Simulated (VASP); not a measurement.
# InP (I-4m2) in VASP: further runs, part 2 of 2

VASP 6.6.1. Earlier steps stand in the parts before.

**3. Single point, r2SCAN (biaxial strain -1%)**

The input, POSCAR:

```
InP
1.0
    0.0000000000      2.9011950000      2.9643033605
    2.9011950000      0.0000000000      2.9643033605
    2.9011950000      2.9011950000      0.0000000000
In P
1 1
Direct
    0.0000000000      0.0000000000      0.0000000000
    0.7500000000      0.7500000000      0.7500000000
```

The input, INCAR.step1:

```
SYSTEM = InP
  PREC = Accurate
  ENCUT = 520
  ISMEAR = 0
  SIGMA = 0.01
  LREAL = .False.
  LASPH = .True.
  NELM = 80
  NBANDS = 16
  GGA = PE
  ALGO = Normal
  EDIFF = 1E-4
  LWAVE = .True.
  LCHARG = .False.
  LUSENCCL = .False.
```

The input, INCAR.step2:

```
SYSTEM = InP
  PREC = Accurate
  ENCUT = 520
  EDIFF = 1E-7
  ISMEAR = 0
  SIGMA = 0.01
  LREAL = .False.
  LASPH = .True.
  NELM = 80
  ALGO = Normal
  ISIF = 2
  LWAVE = .False.
  LCHARG = .False.
  METAGGA = R2SCAN
  LMIXTAU = .True.
  NBANDS = 16
  ISTART = 1
  LUSENCCL = .False.
```

The input, KPOINTS:

```
Automatic mesh
0
Gamma
  6 6 6
  0 0 0
```

Potentials or basis: VASP PAW PBE potentials, release 64 (In_d, P).

Run with:

```sh
cat potpaw_PBE.64/In_d/POTCAR potpaw_PBE.64/P/POTCAR > POTCAR
cp INCAR.step1 INCAR
mpirun -np 1 vasp_std > vasp.out
cp INCAR.step2 INCAR
mpirun -np 1 vasp_std > vasp.out
```

OUTCAR:

```text
SYSTEM = InP
   PREC = Accurate
   ENCUT = 520
   EDIFF = 1E-7
   ISMEAR = 0
   LREAL = .False.
   LASPH = .True.
   NELM = 80
   ISIF = 2
   METAGGA = R2SCAN
   ISTART = 1

 ion  position               nearest neighbor table
   1  0.000  0.000  0.000-   2 2.53   2 2.53   2 2.53   2 2.53
   2  0.750  0.750  0.750-   1 2.53   1 2.53   1 2.53   1 2.53

  LATTYP: Found a body centered tetragonal cell.
 ALAT       =     4.1029093161
 C/A-ratio  =     1.4449762996

  Lattice vectors:

 A1 = (  -2.9011950000,   0.0000000000,   2.9643033605)
 A2 = (   2.9011950000,   0.0000000000,   2.9643033605)
[... 627 lines left out ...]
      5      -9.3498      2.00000
      6      -4.6358      2.00000
[... 8 lines left out ...]
     15      16.5546      0.00000
     16      17.9260      0.00000

 [... further k-points ...]
[... 5 lines left out ...]
  --------------------------------------------------------------------------------------
  -------------------------------------------------------------------------------------
  Total        0.7950651      0.7950651      0.4861625      0.0000000      0.0000000      0.0000000
  in kB       25.5274113     25.5274113     15.6093769      0.0000000      0.0000000      0.0000000
  external PRESSURE =      22.2213999 kB  Pullay stress =       0.0000000 kB

 VOLUME and BASIS-vectors are now :
 -----------------------------------------------------------------------------
  energy-cutoff  :      520.00
  volume of cell :       49.90
      direct lattice vectors                 reciprocal lattice vectors
     0.000000000  2.901195000  2.964303361    -0.172342776  0.172342776  0.168673695
     2.901195000  0.000000000  2.964303361     0.172342776 -0.172342776  0.168673695
     2.901195000  2.901195000  0.000000000     0.172342776  0.172342776 -0.168673695

 POSITION                                       TOTAL-FORCE (eV/Angst)
 -----------------------------------------------------------------------------------
      0.00000      0.00000      0.00000         0.000000      0.000000     -0.000000
      4.35179      4.35179      4.44646         0.000000     -0.000000      0.000000
 -----------------------------------------------------------------------------------
    total drift:                                0.000004      0.000004     -0.000002

  FREE ENERGIE OF THE ION-ELECTRON SYSTEM (eV)
  ---------------------------------------------------
  free  energy   TOTEN  =       -32.2752066412 eV

  energy  without entropy=      -32.2752066412  energy(sigma->0) =      -32.27520664
```

OUTCAR.step1:

```text
SYSTEM = InP
   PREC = Accurate
   ENCUT = 520
   ISMEAR = 0
   LREAL = .False.
   LASPH = .True.
[... 679 lines left out ...]
      0.00000      0.00000      0.00000         0.000000     -0.000000     -0.000000
      4.35179      4.35179      4.44646        -0.000000      0.000000      0.000000
 -----------------------------------------------------------------------------------
    total drift:                                0.000000      0.000000     -0.000000

  FREE ENERGIE OF THE ION-ELECTRON SYSTEM (eV)
  ---------------------------------------------------
  free  energy   TOTEN  =        -8.3582681021 eV

  energy  without entropy=       -8.3582681021  energy(sigma->0) =       -8.35826810
```

Run time: 45 s. Hardware: 1 × NVIDIA H100 80GB with 1 thread of AMD EPYC 7R13 (Zen 3), shared host; peak memory 1.2 GiB.

Results:

```yaml
Free_energy: -32.2752 eV
Pressure: 2.2 GPa
Band_gap_on_the_k_mesh: 1.18 eV, direct
```

Levels at points of the mesh, in eV from the valence-band top:
```csv
k point,band 7,band 8,band 9,band 10,band 11,band 12
"(0.00, 0.00, 0.00)",-0.11,0.00,0.00,1.18,4.39,4.39
"(0.50, 0.00, 0.00)",-5.97,-1.13,-0.98,1.84,5.05,5.20
"(0.50, 0.50, 0.00)",-6.05,-2.39,-2.39,2.04,2.65,9.76
"(0.50, 0.00, 0.50)",-5.91,-2.53,-2.51,1.91,2.44,9.98
```

Caveat: the PAW data sets were made with another functional, which shifts forces and pressure a little; spin-orbit coupling is left out, which moves the levels of the heavy elements.

**4. Single point, r2SCAN (biaxial strain +1%)**

The input, POSCAR:

```
InP
1.0
    0.0000000000      2.9598050000      2.8958993881
    2.9598050000      0.0000000000      2.8958993881
    2.9598050000      2.9598050000      0.0000000000
In P
1 1
Direct
    0.0000000000      0.0000000000      0.0000000000
    0.7500000000      0.7500000000      0.7500000000
```

The input, INCAR.step1:

```
  PREC = Accurate
  ENCUT = 520
  ISMEAR = 0
  SIGMA = 0.01
  LREAL = False
  LASPH = True
  NELM = 60
  NBANDS = 16
  GGA = PE
  ALGO = Normal
  EDIFF = 1E-4
  LWAVE = True
  LCHARG = False
  LUSENCCL = False
```

The input, INCAR.step2:

```
  PREC = Accurate
  ENCUT = 520
  EDIFF = 1E-6
  ISMEAR = 0
  SIGMA = 0.01
  LREAL = False
  LASPH = True
  NELM = 60
  ALGO = Normal
  ISIF = 2
  LWAVE = False
  LCHARG = False
  METAGGA = R2SCAN
  LMIXTAU = True
  NBANDS = 16
  ISTART = 1
  LUSENCCL = False
```

The input, KPOINTS:

```
regular mesh
0
Gamma
  6 6 6
```

Run with:

```sh
cat potpaw_PBE.64/In_d/POTCAR potpaw_PBE.64/P/POTCAR > POTCAR
cp INCAR.step1 INCAR
mpirun -np 1 vasp_std > vasp.out
cp INCAR.step2 INCAR
mpirun -np 1 vasp_std > vasp.out
```

It took 37 s on 1 × NVIDIA H100 80GB with 1 thread of AMD EPYC 7R13 (Zen 3), shared host; peak memory 1.2 GiB.

It converged, with:

```
Free energy            : -32.2839 eV
Pressure               : 1.0 GPa
Band gap on the k mesh : 1.05 eV, direct
```

Stress tensor (GPa, compression positive):
```
0.65 0.00 0.00
0.00 0.65 0.00
0.00 0.00 1.58
```

Levels at points of the mesh, in eV from the valence-band top:
| k point | band 5 | band 6 | band 7 | band 8 | band 9 | band 10 | band 11 | band 12 | band 13 | band 14 |
| --- | --- | --- | --- | --- | --- | --- | --- | --- | --- | --- |
| (0.00, 0.00, 0.00) | -14.54 | -12.01 | -0.10 | -0.10 | 0.00 | 1.05 | 4.35 | 4.38 | 4.38 | 9.00 |
| (0.50, 0.00, 0.00) | -14.52 | -10.23 | -5.91 | -1.14 | -0.99 | 1.77 | 5.01 | 5.17 | 7.47 | 9.97 |
| (0.50, 0.50, 0.00) | -14.50 | -9.51 | -5.82 | -2.54 | -2.54 | 1.87 | 2.34 | 9.91 | 10.17 | 10.17 |
| (0.50, 0.00, 0.50) | -14.51 | -9.59 | -5.96 | -2.41 | -2.40 | 1.99 | 2.55 | 9.68 | 10.11 | 10.23 |

Caveat: the PAW data sets were made with another functional, which shifts forces and pressure a little; spin-orbit coupling is left out, which moves the levels of the heavy elements.

**5. Single point, r2SCAN (biaxial strain +2%)**

The input, POSCAR:

```
InP
1.0
    0.0000000000      2.9891100000      2.8604085447
    2.9891100000      0.0000000000      2.8604085447
    2.9891100000      2.9891100000      0.0000000000
In P
1 1
Direct
    0.0000000000      0.0000000000      0.0000000000
    0.7500000000      0.7500000000      0.7500000000
```

The input, INCAR.step1:

```
PREC     = Accurate       # precision mode
ENCUT    = 520            # plane-wave cutoff, eV
ISMEAR   = 0              # smearing method
SIGMA    = 0.01           # smearing width, eV
LREAL    = F              # projectors in reciprocal space
LASPH    = T              # aspherical terms in the spheres
NELM     = 80             # most SCF steps
NBANDS   = 16             # bands
GGA      = PE             # functional
ALGO     = Normal         # electronic algorithm
EDIFF    = 1E-4           # SCF threshold, eV
LWAVE    = T              # write WAVECAR
LCHARG   = F              # write CHGCAR
LUSENCCL = F
```

The input, INCAR.step2:

```
PREC     = Accurate       # precision mode
ENCUT    = 520            # plane-wave cutoff, eV
EDIFF    = 1E-6           # SCF threshold, eV
ISMEAR   = 0              # smearing method
SIGMA    = 0.01           # smearing width, eV
LREAL    = F              # projectors in reciprocal space
LASPH    = T              # aspherical terms in the spheres
NELM     = 80             # most SCF steps
ALGO     = Normal         # electronic algorithm
ISIF     = 2              # what is computed and relaxed
LWAVE    = F              # write WAVECAR
LCHARG   = F              # write CHGCAR
METAGGA  = R2SCAN         # meta-GGA
LMIXTAU  = T            
NBANDS   = 16             # bands
ISTART   = 1            
LUSENCCL = F
```

The input, KPOINTS:

```
Automatic mesh
0
Gamma
  6 6 6
```

Run with:

```sh
cat potpaw_PBE.64/In_d/POTCAR potpaw_PBE.64/P/POTCAR > POTCAR
cp INCAR.step1 INCAR
mpirun -np 1 vasp_std > vasp.out
cp INCAR.step2 INCAR
mpirun -np 1 vasp_std > vasp.out
```

Run time: 80 s. Hardware: 1 × NVIDIA H100 80GB with 1 thread of AMD EPYC 7R13 (Zen 3), shared host; peak memory 1.2 GiB.

The run converged. Its results:

* Free energy: -32.2791 eV
* Pressure: 0.4 GPa
* Band gap on the k mesh: 0.94 eV, direct

Stress tensor (GPa, compression positive):
```
-0.21  0.00  0.00
 0.00 -0.21  0.00
 0.00  0.00  1.59
```

Levels at points of the mesh, in eV from the valence-band top:
| k point | band 5 | band 6 | band 7 | band 8 | band 9 | band 10 | band 11 | band 12 | band 13 | band 14 |
| --- | --- | --- | --- | --- | --- | --- | --- | --- | --- | --- |
| (0.00, 0.00, 0.00) | -14.59 | -12.02 | -0.20 | -0.20 | 0.00 | 0.94 | 4.27 | 4.34 | 4.34 | 8.89 |
| (0.50, 0.00, 0.00) | -14.57 | -10.27 | -5.93 | -1.26 | -0.97 | 1.66 | 4.87 | 5.21 | 7.40 | 9.84 |
| (0.50, 0.50, 0.00) | -14.55 | -9.50 | -5.75 | -2.65 | -2.65 | 1.74 | 2.14 | 9.93 | 10.04 | 10.04 |
| (0.50, 0.00, 0.50) | -14.56 | -9.66 | -6.03 | -2.41 | -2.39 | 1.98 | 2.56 | 9.48 | 9.87 | 10.10 |

Caveat: the PAW data sets were made with another functional, which shifts forces and pressure a little; spin-orbit coupling is left out, which moves the levels of the heavy elements.

**6. The runs side by side**

| cell | gap on the mesh (eV) | pressure (GPa) |
| --- | --- | --- |
| biaxial strain -2% | 1.19 | 2.9 |
| biaxial strain -1% | 1.18 | 2.2 |
| biaxial strain +1% | 1.05 | 1.0 |
| biaxial strain +2% | 0.94 | 0.4 |

Alike in all rows: task single point; level r2SCAN; potentials or basis VASP PAW PBE potentials, release 64 (In_d, P); no spin polarisation; k mesh 6 × 6 × 6; cutoff (eV) 520; smearing gaussian 0.01 eV.

Caveats: the PAW data sets were made with another functional, which shifts forces and pressure a little; spin-orbit coupling is left out, which moves the levels of the heavy elements.

Total energies depend on the potentials used, so only differences within one code and one set of settings carry meaning.
